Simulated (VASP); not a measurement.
# LiH (Fm-3m) in VASP: a series of runs

One crystal, LiH, is run at these levels: RPBE; tasks: single point, relaxation of cell and atoms.

Program: VASP 6.6.1. These are calculated values, not measurements. Logs are shortened: lines on timing, memory, paths and dates and some standing lists are left out, and cuts for length are marked.

## 1. Starting point

It takes space group Fm-3m (No. 225, cubic). Conventional cell: a = 4.070 Å, b = 4.070 Å, c = 4.070 Å, α = 90.00°, β = 90.00°, γ = 90.00°. Li (site symmetry m-3m) is surrounded by 6 H at 2.03 Å. H (site symmetry m-3m) has 6 Li at 2.03 Å as nearest neighbours.

## 2. Single point, RPBE

Input file INCAR:

```
SYSTEM = LiH
PREC     = Accurate       ! precision mode
ENCUT    = 520            ! plane-wave cutoff, eV
EDIFF    = 1E-6           ! SCF threshold, eV
ISMEAR   = 0              ! smearing method
SIGMA    = 0.02           ! smearing width, eV
LREAL    = .False.        ! projectors in reciprocal space
LASPH    = .True.         ! aspherical terms in the spheres
NELM     = 60             ! most SCF steps
ALGO     = Normal         ! electronic algorithm
ISIF     = 2              ! what is computed and relaxed
LWAVE    = .False.        ! write WAVECAR
LCHARG   = .True.         ! write CHGCAR
GGA      = RP             ! functional
LELF     = .True.         ! ELF
LVHAR    = .True.       
NBANDS   = 9              ! bands
```

Input file KPOINTS:

```
regular mesh
0
Gamma
  10 10 10
  0 0 0
```

Input file POSCAR:

```
LiH
1.0
    0.0000000000      2.0349291948      2.0349291948
    2.0349291948      0.0000000000      2.0349291948
    2.0349291948      2.0349291948      0.0000000000
Li H
1 1
Direct
    0.0000000000      0.0000000000      0.0000000000
    0.5000000000      0.5000000000      0.5000000000
```

Potentials or basis: VASP PAW PBE potentials, release 64 (Li_sv, H).

Started as:

```
$ cat potpaw_PBE.64/Li_sv/POTCAR potpaw_PBE.64/H/POTCAR > POTCAR
$ mpirun -np 1 vasp_std > vasp.out
```

OUTCAR:

```text
SYSTEM = LiH
   PREC = Accurate
   ENCUT = 520
   EDIFF = 1E-6
   ISMEAR = 0
   LREAL = .False.
   LASPH = .True.
   NELM = 60
   ISIF = 2
   GGA = RP

 ion  position               nearest neighbor table
   1  0.000  0.000  0.000-
   2  0.500  0.500  0.500-

  LATTYP: Found a face centered cubic cell.
 ALAT       =     4.0698583896

  Lattice vectors:

 A1 = (   0.0000000000,   2.0349291948,   2.0349291948)
 A2 = (   2.0349291948,   0.0000000000,   2.0349291948)
 A3 = (   2.0349291948,   2.0349291948,   0.0000000000)

Analysis of symmetry for initial positions (statically):
=====================================================================
 Subroutine PRICEL returns:
 Original cell was already a primitive cell.

 Routine SETGRP: Setting up the symmetry group for a
 face centered cubic supercell.

 Subroutine GETGRP returns: Found 48 space group operations
 (whereof 48 operations were pure point group operations)
 out of a pool of 48 trial point group operations.

The static configuration has the point symmetry O_h .

Analysis of symmetry for dynamics (positions and initial velocities):
=====================================================================
 Subroutine PRICEL returns:
 Original cell was already a primitive cell.

 Routine SETGRP: Setting up the symmetry group for a
 face centered cubic supercell.

 Subroutine GETGRP returns: Found 48 space group operations
 (whereof 48 operations were pure point group operations)
 out of a pool of 48 trial point group operations.

The dynamic configuration has the point symmetry O_h .

 Subroutine INISYM returns: Found 48 space group operations
 (whereof 48 operations are pure point group operations),
 and found     1 'primitive' translations

----------------------------------------------------------------------------------------

                                     Primitive cell

  volume of cell :      16.8530

  direct lattice vectors                    reciprocal lattice vectors
     0.000000000  2.034929195  2.034929195    -0.245708795  0.245708795  0.245708795
     2.034929195  0.000000000  2.034929195     0.245708795 -0.245708795  0.245708795
     2.034929195  2.034929195  0.000000000     0.245708795  0.245708795 -0.245708795

  length of vectors
     2.877824466  2.877824466  2.877824466     0.425580116  0.425580116  0.425580116

  position of ions in fractional coordinates (direct lattice)
     0.000000000  0.000000000  0.000000000
     0.500000000  0.500000000  0.500000000

  ion indices of the primitive-cell ions
   primitive index   ion index
                 1           1
                 2           2

----------------------------------------------------------------------------------------

 KPOINTS: regular mesh

Automatic generation of k-mesh.
 Grid dimensions read from file:
 generate k-points for:   10   10   10

 Generating k-lattice:

  Cartesian coordinates                     Fractional coordinates (reciprocal lattice)
    -0.024570879  0.024570879  0.024570879     0.100000000  0.000000000  0.000000000
     0.024570879 -0.024570879  0.024570879     0.000000000  0.100000000  0.000000000
     0.024570879  0.024570879 -0.024570879     0.000000000  0.000000000  0.100000000

  Length of vectors
     0.042558012  0.042558012  0.042558012

  Shift w.r.t. Gamma in fractional coordinates (k-lattice)
     0.000000000  0.000000000  0.000000000

 Subroutine IBZKPT returns following result:
 ===========================================

 Found     47 irreducible k-points:

 Following reciprocal coordinates:
            Coordinates               Weight
  0.000000  0.000000  0.000000      1.000000
  0.100000  0.000000  0.000000      8.000000
  0.200000  0.000000  0.000000      8.000000
  0.300000  0.000000  0.000000      8.000000
  0.400000  0.000000  0.000000      8.000000
  0.500000  0.000000  0.000000      4.000000
[... 16 lines left out ...]
  0.300000  0.300000  0.000000      6.000000
  0.400000  0.300000  0.000000     24.000000
 [... further k-points ...]
   k-points           NKPTS =     47   k-points in BZ     NKDIM =     47   number of bands    NBANDS=      9
   number of dos      NEDOS =    301   number of ions     NIONS =      2
   total plane-waves  NPLWV =  13824
   dimension x,y,z NGX =    24 NGY =   24 NGZ =   24
   dimension x,y,z NGXF=    48 NGYF=   48 NGZF=   48
   ions per type =               1   1
   NGX,Y,Z   is equivalent  to a cutoff of  13.86, 13.86, 13.86 a.u.
   NGXF,Y,Z  is equivalent  to a cutoff of  27.73, 27.73, 27.73 a.u.
 SYSTEM =  LiH
   PREC   = accura    normal or accurate (medium, high low for compatibility)
   ISTART =      0    job   : 0-new  1-cont  2-samecut
   ICHARG =      2    charge: 1-file 2-atom 10-const
   ISPIN  =      1    spin polarized calculation?
   LNONCOLLINEAR =      F non collinear calculations
   LSORBIT =      F    spin-orbit coupling
   LASPH  =      T    aspherical Exc in radial PAW
   ENCUT  =  520.0 eV  38.22 Ry    6.18 a.u.   5.35  5.35  5.35*2*pi/ulx,y,z
   NELM   =     60;   NELMIN=  2; NELMDL= -5     # of ELM steps
   EDIFF  = 0.1E-05   stopping-criterion for ELM
   LREAL  =      F    real-space projection
   EDIFFG = 0.1E-04   stopping-criterion for IOM
   NSW    =      0    number of steps for IOM
   IBRION =     -1    ionic relax: 0-MD 1-quasi-New 2-CG
   NFREE  =      0    steps in history (QN), initial steepest desc. (CG)
   ISIF   =      2    stress and relaxation
   ISYM   =      2    0-nonsym 1-usesym 2-fastsym
   POTIM  = 0.5000    time-step for ionic-motion
   TEBEG  =    0.0;   TEEND  =   0.0 temperature during run
   PSTRESS=    0.0 pullay stress
   NELECT =       4.0000    total number of electrons
   NUPDOWN=      -1.0000    fix difference up-down
   EMIN   =  10.00;   EMAX   =-10.00  energy-range for DOS
   EFERMI =   0.00;   METHOD = LEGACY
   ISMEAR =     0;   SIGMA  =   0.02  broadening in eV -4-tet -1-fermi 0-gaus
   EFERMI_NEDOS =   21; number of points for ismear=-14 and -15
   IALGO  =     38    algorithm
   IMIX   =      4    mixing-type and parameters
     AMIX     =   0.40;   BMIX     =  1.00
     AMIX_MAG =   1.60;   BMIX_MAG =  1.00
  volume/ion in A,a.u.               =       8.43        56.86
  Fermi-wavevector in a.u.,A,eV,Ry     =   1.013605  1.915436 13.978566  1.027396
  Thomas-Fermi vector in A             =   2.146784
   LORBIT       =      0    0 simple, 1 ext, 2 COOP (PROOUT), +10 PAW based schemes
   GGA     = RP    functional components
   LHFCALC =     F    Hartree Fock is set to
   AEXX    =    0.0000 exact exchange contribution
   IVDW    =     0    specifies the selected vdW correction
   LEPSILON=     F    determine dielectric tensor
   LRPA    =     F    only Hartree local field effects (RPA)
 non-spin polarized calculation
 Gauss-broadening in eV      SIGMA  =   0.02
  energy-cutoff  :      520.00
  volume of cell :       16.85
 maximum number of plane-waves:       469
 NGX is ok and might be reduce to    24
   NGX = 11   NGY = 11   NGZ = 11

 number of electron       3.9999999 magnetization

 Free energy of the ion-electron system (eV)
  ---------------------------------------------------
  ext. energy  EPLUGINS =         0.00000000
  ---------------------------------------------------
  free energy    TOTEN  =        -6.01985485 eV

  energy without entropy =       -6.01985485  energy(sigma->0) =       -6.01985485

 E-fermi :   0.0734     XC(G=0):  -8.2324

 val. band max:       -0.0784396389   @ k =   0.5000   0.5000   0.0000
 cond. band min:       3.0910920263   @ k =   0.5000   0.5000   0.0000
 fundamental gap:      3.1695316651
 Fermi energy:         0.0733987200

 k-point     1 :       0.0000    0.0000    0.0000
  band No.  band energies     occupation
      1     -44.5939      2.00000
      2      -5.2752      2.00000
      3      15.4820      0.00000
      4      17.6785      0.00000
      5      17.6785      0.00000
      6      17.6785      0.00000
      7      22.1199      0.00000
      8      22.1199      0.00000
      9      22.1199      0.00000

 k-point     2 :       0.1000    0.0000    0.0000
  band No.  band energies     occupation
      1     -44.5903      2.00000
      2      -5.1019      2.00000
      3      14.1844      0.00000
      4      16.5457      0.00000
      5      17.2880      0.00000
      6      17.2881      0.00000
      7      21.6151      0.00000
      8      22.9651      0.00000
      9      22.9651      0.00000

 k-point     3 :       0.2000    0.0000    0.0000
  band No.  band energies     occupation
      1     -44.5810      2.00000
      2      -4.5947      2.00000
      3      11.1157      0.00000
      4      15.2151      0.00000
      5      16.6694      0.00000
      6      16.6694      0.00000
      7      22.4606      0.00000
      8      22.7648      0.00000
      9      22.7649      0.00000

 k-point     4 :       0.3000    0.0000    0.0000
  band No.  band energies     occupation
      1     -44.5694      2.00000
      2      -3.8141      2.00000
      3       8.0774      0.00000
      4      14.1922      0.00000
      5      16.3060      0.00000
      6      16.3060      0.00000
      7      20.7184      0.00000
      8      20.7184      0.00000
      9      23.9573      0.00000

 k-point     5 :       0.4000    0.0000    0.0000
  band No.  band energies     occupation
      1     -44.5601      2.00000
      2      -2.9585      2.00000
      3       5.7917      0.00000
      4      13.5320      0.00000
      5      16.2728      0.00000
      6      16.2729      0.00000
      7      19.2275      0.00000
      8      19.2275      0.00000
      9      25.6737      0.00000

 k-point     6 :       0.5000    0.0000    0.0000
  band No.  band energies     occupation
      1     -44.5565      2.00000
      2      -2.5302      2.00000
      3       4.8781      0.00000
      4      13.3045      0.00000
      5      16.3551      0.00000
      6      16.3551      0.00000
      7      18.6312      0.00000
      8      18.6312      0.00000
      9      26.6326      0.00000
[... 169 lines left out ...]
 k-point    21 :      -0.3000    0.2000    0.0000
  band No.  band energies     occupation
      1     -44.5566      2.00000
      2      -2.5779      2.00000
      3       6.7529      0.00000
      4       9.0683      0.00000
      5      15.1585      0.00000
      6      15.4982      0.00000
      7      22.1244      0.00000
      8      25.0189      0.00000
      9      25.8832      0.00000

 k-point    22 :      -0.2000    0.2000    0.0000
  band No.  band energies     occupation
      1     -44.5655      2.00000
      2      -3.4879      2.00000
      3       9.4037      0.00000
      4       9.4588      0.00000
      5      15.7402      0.00000
      6      16.8365      0.00000
      7      21.3333      0.00000
      8      23.4860      0.00000
      9      25.0214      0.00000

 k-point    23 :       0.3000    0.3000    0.0000
  band No.  band energies     occupation
      1     -44.5616      2.00000
      2      -3.1036      2.00000
      3       8.3758      0.00000
      4      12.1171      0.00000
      5      12.1171      0.00000
      6      15.1906      0.00000
      7      17.0833      0.00000
      8      27.7957      0.00000
      9      30.4748      0.00000

 k-point    24 :       0.4000    0.3000    0.0000
  band No.  band energies     occupation
      1     -44.5544      2.00000
      2      -2.2431      2.00000
      3       6.5830      0.00000
      4      10.3679      0.00000
      5      11.6873      0.00000
      6      15.9147      0.00000
      7      17.1904      0.00000
      8      28.8240      0.00000
      9      29.4386      0.00000

 [... further k-points ...]

------------------------ aborting loop because EDIFF is reached ----------------------------------------

  FORCE on cell =-STRESS in cart. coord.  units (eV):
  Direction    XX          YY          ZZ          XY          YZ          ZX
  --------------------------------------------------------------------------------------
  -------------------------------------------------------------------------------------
  Total       -0.0433439     -0.0433439     -0.0433439     -0.0000000     -0.0000000      0.0000000
  in kB       -4.1206037     -4.1206037     -4.1206037     -0.0000000     -0.0000000      0.0000000
  external PRESSURE =      -4.1206037 kB  Pullay stress =       0.0000000 kB

 VOLUME and BASIS-vectors are now :
 -----------------------------------------------------------------------------
  energy-cutoff  :      520.00
  volume of cell :       16.85
      direct lattice vectors                 reciprocal lattice vectors
     0.000000000  2.034929195  2.034929195    -0.245708795  0.245708795  0.245708795
     2.034929195  0.000000000  2.034929195     0.245708795 -0.245708795  0.245708795
     2.034929195  2.034929195  0.000000000     0.245708795  0.245708795 -0.245708795

 POSITION                                       TOTAL-FORCE (eV/Angst)
 -----------------------------------------------------------------------------------
      0.00000      0.00000      0.00000         0.000000     -0.000000      0.000000
      2.03493      2.03493      2.03493        -0.000000      0.000000     -0.000000
 -----------------------------------------------------------------------------------
    total drift:                                0.000000     -0.000000     -0.000000

  FREE ENERGIE OF THE ION-ELECTRON SYSTEM (eV)
  ---------------------------------------------------
  free  energy   TOTEN  =        -6.0198548482 eV

  energy  without entropy=       -6.0198548482  energy(sigma->0) =       -6.01985485
```

It took 4.8 s on 1 thread of Intel Xeon Platinum 8488C (Sapphire Rapids), shared host; peak memory 0.13 GiB.

Results:

| Quantity | Value |
| --- | --- |
| Free energy | -6.0199 eV |
| Band gap on the k mesh | 3.17 eV, direct |

Levels at points of the mesh, in eV from the valence-band top:
```csv
k point,band 1,band 2,band 3,band 4,band 5
"(0.00, 0.00, 0.00)",-44.52,-5.20,15.56,17.76,17.76
"(0.50, 0.00, 0.00)",-44.48,-2.45,4.96,13.38,16.43
"(0.50, 0.50, 0.00)",-44.47,0.00,3.17,10.80,10.80
```

Caveat: the cutoff is under 1.25 times the usual one of these potentials, so pressure, stress and relaxed cells hold a basis-set (Pulay) error; the PAW data sets were made with another functional, which shifts forces and pressure a little.

(Continued in part 2 of 2.)
